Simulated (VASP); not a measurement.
# TaO3 (Pm-3m) in VASP: relaxation of cell and atoms with PBEsol

Aim: the relaxation of cell and atoms of TaO3 with PBEsol.

All numbers are computed with VASP 6.6.1; they aren't measurements. Logs are shortened: lines on timing, memory, paths and dates and some standing lists are left out, and cuts for length are marked.

**1. The cell of the first run**

Symmetry: Pm-3m, No. 221, cubic system. Conventional cell: a = 3.960 Å, b = 3.960 Å, c = 3.960 Å, α = 90.00°, β = 90.00°, γ = 90.00°. Ta (site symmetry m-3m) has 6 O at 1.98 Å within 2.6 Å. O (site symmetry 4/mmm) has 2 Ta at 1.98 Å within 2.6 Å.

**2. Relaxation of cell and atoms, PBEsol, collinear spin, ferromagnetic start**

INCAR

```
PREC = Accurate
ENCUT = 600
EDIFF = 1E-6
ISMEAR = 0
SIGMA = 0.1
LREAL = F
LASPH = T
NELM = 150
ALGO = Normal
ISIF = 3
LWAVE = F
LCHARG = F
ISPIN = 2
MAGMOM = 0 0.35 0.35 0.35
LORBIT = 11
LMAXMIX = 4
GGA = PS
IBRION = 2
NSW = 100
EDIFFG = -0.005
```

KPOINTS

```
Automatic mesh
0
Gamma
  10 10 10
```

POSCAR

```
TaO3
1.0
    3.9603443700      0.0000000000      0.0000000000
    0.0000000000      3.9603443700      0.0000000000
    0.0000000000      0.0000000000      3.9603443700
Ta O
1 3
Direct
    0.5000000000      0.5000000000      0.5000000000
    0.0000000000      0.5000000000      0.5000000000
    0.5000000000      0.5000000000      0.0000000000
    0.5000000000      0.0000000000      0.5000000000
```

Potentials or basis: VASP PAW PBE potentials, release 64 (Ta_pv, O).

Run with:

```bash
> cat potpaw_PBE.64/Ta_pv/POTCAR potpaw_PBE.64/O/POTCAR > POTCAR
> mpirun -np 1 vasp_std > vasp.out
```

OUTCAR:

```text
PREC = Accurate
   ENCUT = 600
   EDIFF = 1E-6
   ISMEAR = 0
   LREAL = F
   LASPH = T
   NELM = 150
   ISIF = 3
   ISPIN = 2
   LORBIT = 11
   GGA = PS
   IBRION = 2
   NSW = 100
   EDIFFG = -0.005

 ion  position               nearest neighbor table
   1  0.500  0.500  0.500-   2 1.98   3 1.98   4 1.98   3 1.98   4 1.98   2 1.98
   2  0.000  0.500  0.500-   1 1.98   1 1.98
   3  0.500  0.500  0.000-   1 1.98   1 1.98
   4  0.500  0.000  0.500-   1 1.98   1 1.98

  LATTYP: Found a simple cubic cell.
 ALAT       =     3.9603443700

  Lattice vectors:

 A1 = (   3.9603443700,   0.0000000000,   0.0000000000)
 A2 = (   0.0000000000,   3.9603443700,   0.0000000000)
 A3 = (   0.0000000000,   0.0000000000,   3.9603443700)

Analysis of symmetry for initial positions (statically):
=====================================================================
 Subroutine PRICEL returns:
 Original cell was already a primitive cell.

 Routine SETGRP: Setting up the symmetry group for a
 simple cubic supercell.

 Subroutine GETGRP returns: Found 48 space group operations
 (whereof 48 operations were pure point group operations)
 out of a pool of 48 trial point group operations.

The static configuration has the point symmetry O_h .

Analysis of symmetry for dynamics (positions and initial velocities):
=====================================================================
 Subroutine PRICEL returns:
 Original cell was already a primitive cell.

 Routine SETGRP: Setting up the symmetry group for a
 simple cubic supercell.

 Subroutine GETGRP returns: Found 48 space group operations
 (whereof 48 operations were pure point group operations)
 out of a pool of 48 trial point group operations.

The dynamic configuration has the point symmetry O_h .

Analysis of structural, dynamic, and magnetic symmetry:
=====================================================================
 Subroutine PRICEL returns:
 Original cell was already a primitive cell.

 Routine SETGRP: Setting up the symmetry group for a
 simple cubic supercell.

 Subroutine GETGRP returns: Found 48 space group operations
 (whereof 48 operations were pure point group operations)
 out of a pool of 48 trial point group operations.

The overall configuration has the point symmetry O_h .

 Subroutine INISYM returns: Found 48 space group operations
 (whereof 48 operations are pure point group operations),
 and found     1 'primitive' translations

----------------------------------------------------------------------------------------

                                     Primitive cell

  volume of cell :      62.1153

  direct lattice vectors                    reciprocal lattice vectors
     3.960344370  0.000000000  0.000000000     0.252503294  0.000000000  0.000000000
     0.000000000  3.960344370  0.000000000     0.000000000  0.252503294  0.000000000
     0.000000000  0.000000000  3.960344370     0.000000000  0.000000000  0.252503294

  length of vectors
     3.960344370  3.960344370  3.960344370     0.252503294  0.252503294  0.252503294

  position of ions in fractional coordinates (direct lattice)
     0.500000000  0.500000000  0.500000000
     0.000000000  0.500000000  0.500000000
     0.500000000  0.500000000  0.000000000
     0.500000000  0.000000000  0.500000000

  ion indices of the primitive-cell ions
   primitive index   ion index
                 1           1
                 2           2
                 3           3
                 4           4

----------------------------------------------------------------------------------------

 KPOINTS: Automatic mesh

Automatic generation of k-mesh.
 Grid dimensions read from file:
 generate k-points for:   10   10   10

 Generating k-lattice:

  Cartesian coordinates                     Fractional coordinates (reciprocal lattice)
     0.025250329  0.000000000  0.000000000     0.100000000  0.000000000  0.000000000
     0.000000000  0.025250329  0.000000000     0.000000000  0.100000000  0.000000000
     0.000000000  0.000000000  0.025250329     0.000000000  0.000000000  0.100000000

  Length of vectors
     0.025250329  0.025250329  0.025250329

  Shift w.r.t. Gamma in fractional coordinates (k-lattice)
     0.000000000  0.000000000  0.000000000

 Subroutine IBZKPT returns following result:
 ===========================================

 Found     56 irreducible k-points:

 Following reciprocal coordinates:
            Coordinates               Weight
  0.000000  0.000000  0.000000      1.000000
  0.100000  0.000000  0.000000      6.000000
  0.200000  0.000000  0.000000      6.000000
  0.300000  0.000000  0.000000      6.000000
  0.400000  0.000000  0.000000      6.000000
  0.500000  0.000000  0.000000      3.000000
[... 16 lines left out ...]
  0.200000  0.100000  0.100000     24.000000
  0.300000  0.100000  0.100000     24.000000
 [... further k-points ...]
   k-points           NKPTS =     56   k-points in BZ     NKDIM =     56   number of bands    NBANDS=     19
   number of dos      NEDOS =    301   number of ions     NIONS =      4
   total plane-waves  NPLWV =  32768
   dimension x,y,z NGX =    32 NGY =   32 NGZ =   32
   dimension x,y,z NGXF=    64 NGYF=   64 NGZF=   64
   ions per type =               1   3
   NGX,Y,Z   is equivalent  to a cutoff of  13.43, 13.43, 13.43 a.u.
   NGXF,Y,Z  is equivalent  to a cutoff of  26.87, 26.87, 26.87 a.u.
 SYSTEM =  unknown system
   PREC   = accura    normal or accurate (medium, high low for compatibility)
   ISTART =      0    job   : 0-new  1-cont  2-samecut
   ICHARG =      2    charge: 1-file 2-atom 10-const
   ISPIN  =      2    spin polarized calculation?
   LNONCOLLINEAR =      F non collinear calculations
   LSORBIT =      F    spin-orbit coupling
   LASPH  =      T    aspherical Exc in radial PAW
   ENCUT  =  600.0 eV  44.10 Ry    6.64 a.u.   7.91  7.91  7.91*2*pi/ulx,y,z
   NELM   =    150;   NELMIN=  2; NELMDL= -5     # of ELM steps
   EDIFF  = 0.1E-05   stopping-criterion for ELM
   LREAL  =      F    real-space projection
   EDIFFG = -.5E-02   stopping-criterion for IOM
   NSW    =    100    number of steps for IOM
   IBRION =      2    ionic relax: 0-MD 1-quasi-New 2-CG
   NFREE  =      1    steps in history (QN), initial steepest desc. (CG)
   ISIF   =      3    stress and relaxation
   ISYM   =      2    0-nonsym 1-usesym 2-fastsym
   POTIM  = 0.5000    time-step for ionic-motion
   TEBEG  =    0.0;   TEEND  =   0.0 temperature during run
   PSTRESS=    0.0 pullay stress
   NELECT =      29.0000    total number of electrons
   NUPDOWN=      -1.0000    fix difference up-down
   EMIN   =  10.00;   EMAX   =-10.00  energy-range for DOS
   EFERMI =   0.00;   METHOD = LEGACY
   ISMEAR =     0;   SIGMA  =   0.10  broadening in eV -4-tet -1-fermi 0-gaus
   EFERMI_NEDOS =   21; number of points for ismear=-14 and -15
   IALGO  =     38    algorithm
   IMIX   =      4    mixing-type and parameters
     AMIX     =   0.40;   BMIX     =  1.00
     AMIX_MAG =   1.60;   BMIX_MAG =  1.00
  volume/ion in A,a.u.               =      15.53       104.79
  Fermi-wavevector in a.u.,A,eV,Ry     =   1.270012  2.399975 21.945257  1.612931
  Thomas-Fermi vector in A             =   2.403022
   LORBIT       =     11    0 simple, 1 ext, 2 COOP (PROOUT), +10 PAW based schemes
   GGA     = PS    functional components
   LHFCALC =     F    Hartree Fock is set to
   AEXX    =    0.0000 exact exchange contribution
   IVDW    =     0    specifies the selected vdW correction
   LEPSILON=     F    determine dielectric tensor
   LRPA    =     F    only Hartree local field effects (RPA)
 conjugate gradient relaxation of ions
 spin polarized calculation
 Gauss-broadening in eV      SIGMA  =   0.10
  energy-cutoff  :      600.00
  volume of cell :       62.12
 maximum number of plane-waves:      2103
 NGX is ok and might be reduce to    32
   NGX = 15   NGY = 15   NGZ = 15

--------------------------------------- Ionic step        1  -------------------------------------------

 number of electron      28.9999984 magnetization       0.9634929

 Free energy of the ion-electron system (eV)
  ---------------------------------------------------
  ext. energy  EPLUGINS =         0.00000000
  ---------------------------------------------------
  free energy    TOTEN  =       -37.15064219 eV

  energy without entropy =      -37.13705919  energy(sigma->0) =      -37.14385069

------------------------ aborting loop because EDIFF is reached ----------------------------------------

  FORCE on cell =-STRESS in cart. coord.  units (eV):
  Direction    XX          YY          ZZ          XY          YZ          ZX
  --------------------------------------------------------------------------------------
  -------------------------------------------------------------------------------------
  Total       -1.7469871     -1.7469871     -1.7469871      0.0000000     -0.0000000      0.0000000
  in kB      -45.0610631    -45.0610631    -45.0610631      0.0000000     -0.0000000      0.0000000
  external PRESSURE =     -45.0610631 kB  Pullay stress =       0.0000000 kB
[... 99 lines left out ...]
  energy  without entropy=      -37.1617410117  energy(sigma->0) =      -37.16736891

--------------------------------------- Ionic step        4  -------------------------------------------

 number of electron      28.9999981 magnetization       0.5612644

 Free energy of the ion-electron system (eV)
  ---------------------------------------------------
  ext. energy  EPLUGINS =         0.00000000
  ---------------------------------------------------
  free energy    TOTEN  =       -37.17302391 eV

  energy without entropy =      -37.16184266  energy(sigma->0) =      -37.16743328

 E-fermi :  -0.9326     XC(G=0):  -9.3867

 val. band max:       -0.9569155596   @ k =   0.3000   0.2000   0.2000
 cond. band min:      -0.9308696460   @ k =   0.4000   0.4000   0.4000
 fundamental gap:      0.0260459136
 Fermi energy:        -0.9325812933

 spin component 1

 k-point     1 :       0.0000    0.0000    0.0000
  band No.  band energies     occupation
      1     -34.3948      1.00000
      2     -34.3948      1.00000
      3     -34.3948      1.00000
      4     -18.4019      1.00000
      5     -17.6926      1.00000
      6     -17.6926      1.00000
[... 11 lines left out ...]
     18       2.1072      0.00000
     19       5.9888      0.00000
[... 491 lines left out ...]
      5     -17.5895      1.00000
      6     -17.0759      1.00000
[... 11 lines left out ...]
     18       4.0623      0.00000
     19       7.4493      0.00000

 [... further k-points ...]

 spin component 2

 k-point     1 :       0.0000    0.0000    0.0000
  band No.  band energies     occupation
      1     -34.4272      1.00000
      2     -34.4272      1.00000
      3     -34.4272      1.00000
      4     -18.1153      1.00000
      5     -17.3902      1.00000
      6     -17.3902      1.00000
[... 11 lines left out ...]
     18       2.0583      0.00000
     19       6.0505      0.00000
[... 537 lines left out ...]
  FREE ENERGIE OF THE ION-ELECTRON SYSTEM (eV)
  ---------------------------------------------------
  free  energy   TOTEN  =       -37.1730239077 eV

  energy  without entropy=      -37.1618426622  energy(sigma->0) =      -37.16743328

 reached required accuracy - stopping structural energy minimisation

 total charge

# of ion       s       p       d       tot
------------------------------------------
    1        0.359   6.389   2.102   8.851
    2        1.571   3.425   0.000   4.996
    3        1.571   3.425   0.000   4.996
    4        1.571   3.425   0.000   4.996
--------------------------------------------------
tot          5.073  16.664   2.102  23.840

 magnetization (x)

# of ion       s       p       d       tot
------------------------------------------
    1       -0.003  -0.003  -0.051  -0.057
    2        0.002   0.172   0.000   0.174
    3        0.002   0.172   0.000   0.174
    4        0.002   0.172   0.000   0.174
--------------------------------------------------
tot          0.005   0.512  -0.051   0.466
```

Wall time 1.7 min (1 thread of Intel Xeon 6975P-C (Granite Rapids), shared host); peak memory 0.29 GiB.

Results:

```yaml
Free_energy: -37.1730 eV
Relaxed_volume: 15.13 Å³/atom
Relaxed_cell: a = 3.926 Å, b = 3.926 Å, c = 3.926 Å, α = 90.00°, β = 90.00°, γ = 90.00°
Space_group_after_relaxing_to_0.1_Å: Pm-3m (No. 221)
Energy_gained_by_relaxing: 5.6 meV/atom
Ionic_steps: 4
Pressure_after_relaxing: 0.0 GPa
Net_moment: 0.56 μB per cell
Site_moments: Ta -0.06; O +0.17 μB
Valence_electrons_inside_the_program's_atomic_spheres: Ta 8.85; O 5.00
```

Step by step:
```
step  energy change (eV)  largest force (eV/Å)  pressure (GPa)  volume (Å³)
   1              0.0000                0.0000           -4.51        62.12
   2              0.0320                0.0000            8.09        58.27
   3             -0.0224                0.0000           -0.17        60.55
   4             -0.0224                0.0000           -0.02        60.51
```

Final structure:
```
Ta O
1.0
     3.92586    0.00000    0.00000
     0.00000    3.92586    0.00000
     0.00000    0.00000    3.92586
Ta O
1 3
Cartesian
  1.9629 1.9629 1.9629
  0.0000 1.9629 1.9629
  1.9629 1.9629 0.0000
  1.9629 0.0000 1.9629
```

Caveat: a moment this small can come from the mesh or the smearing; the PAW data sets were made with another functional, which shifts forces and pressure a little; spin-orbit coupling is left out, which moves the levels of the heavy elements.
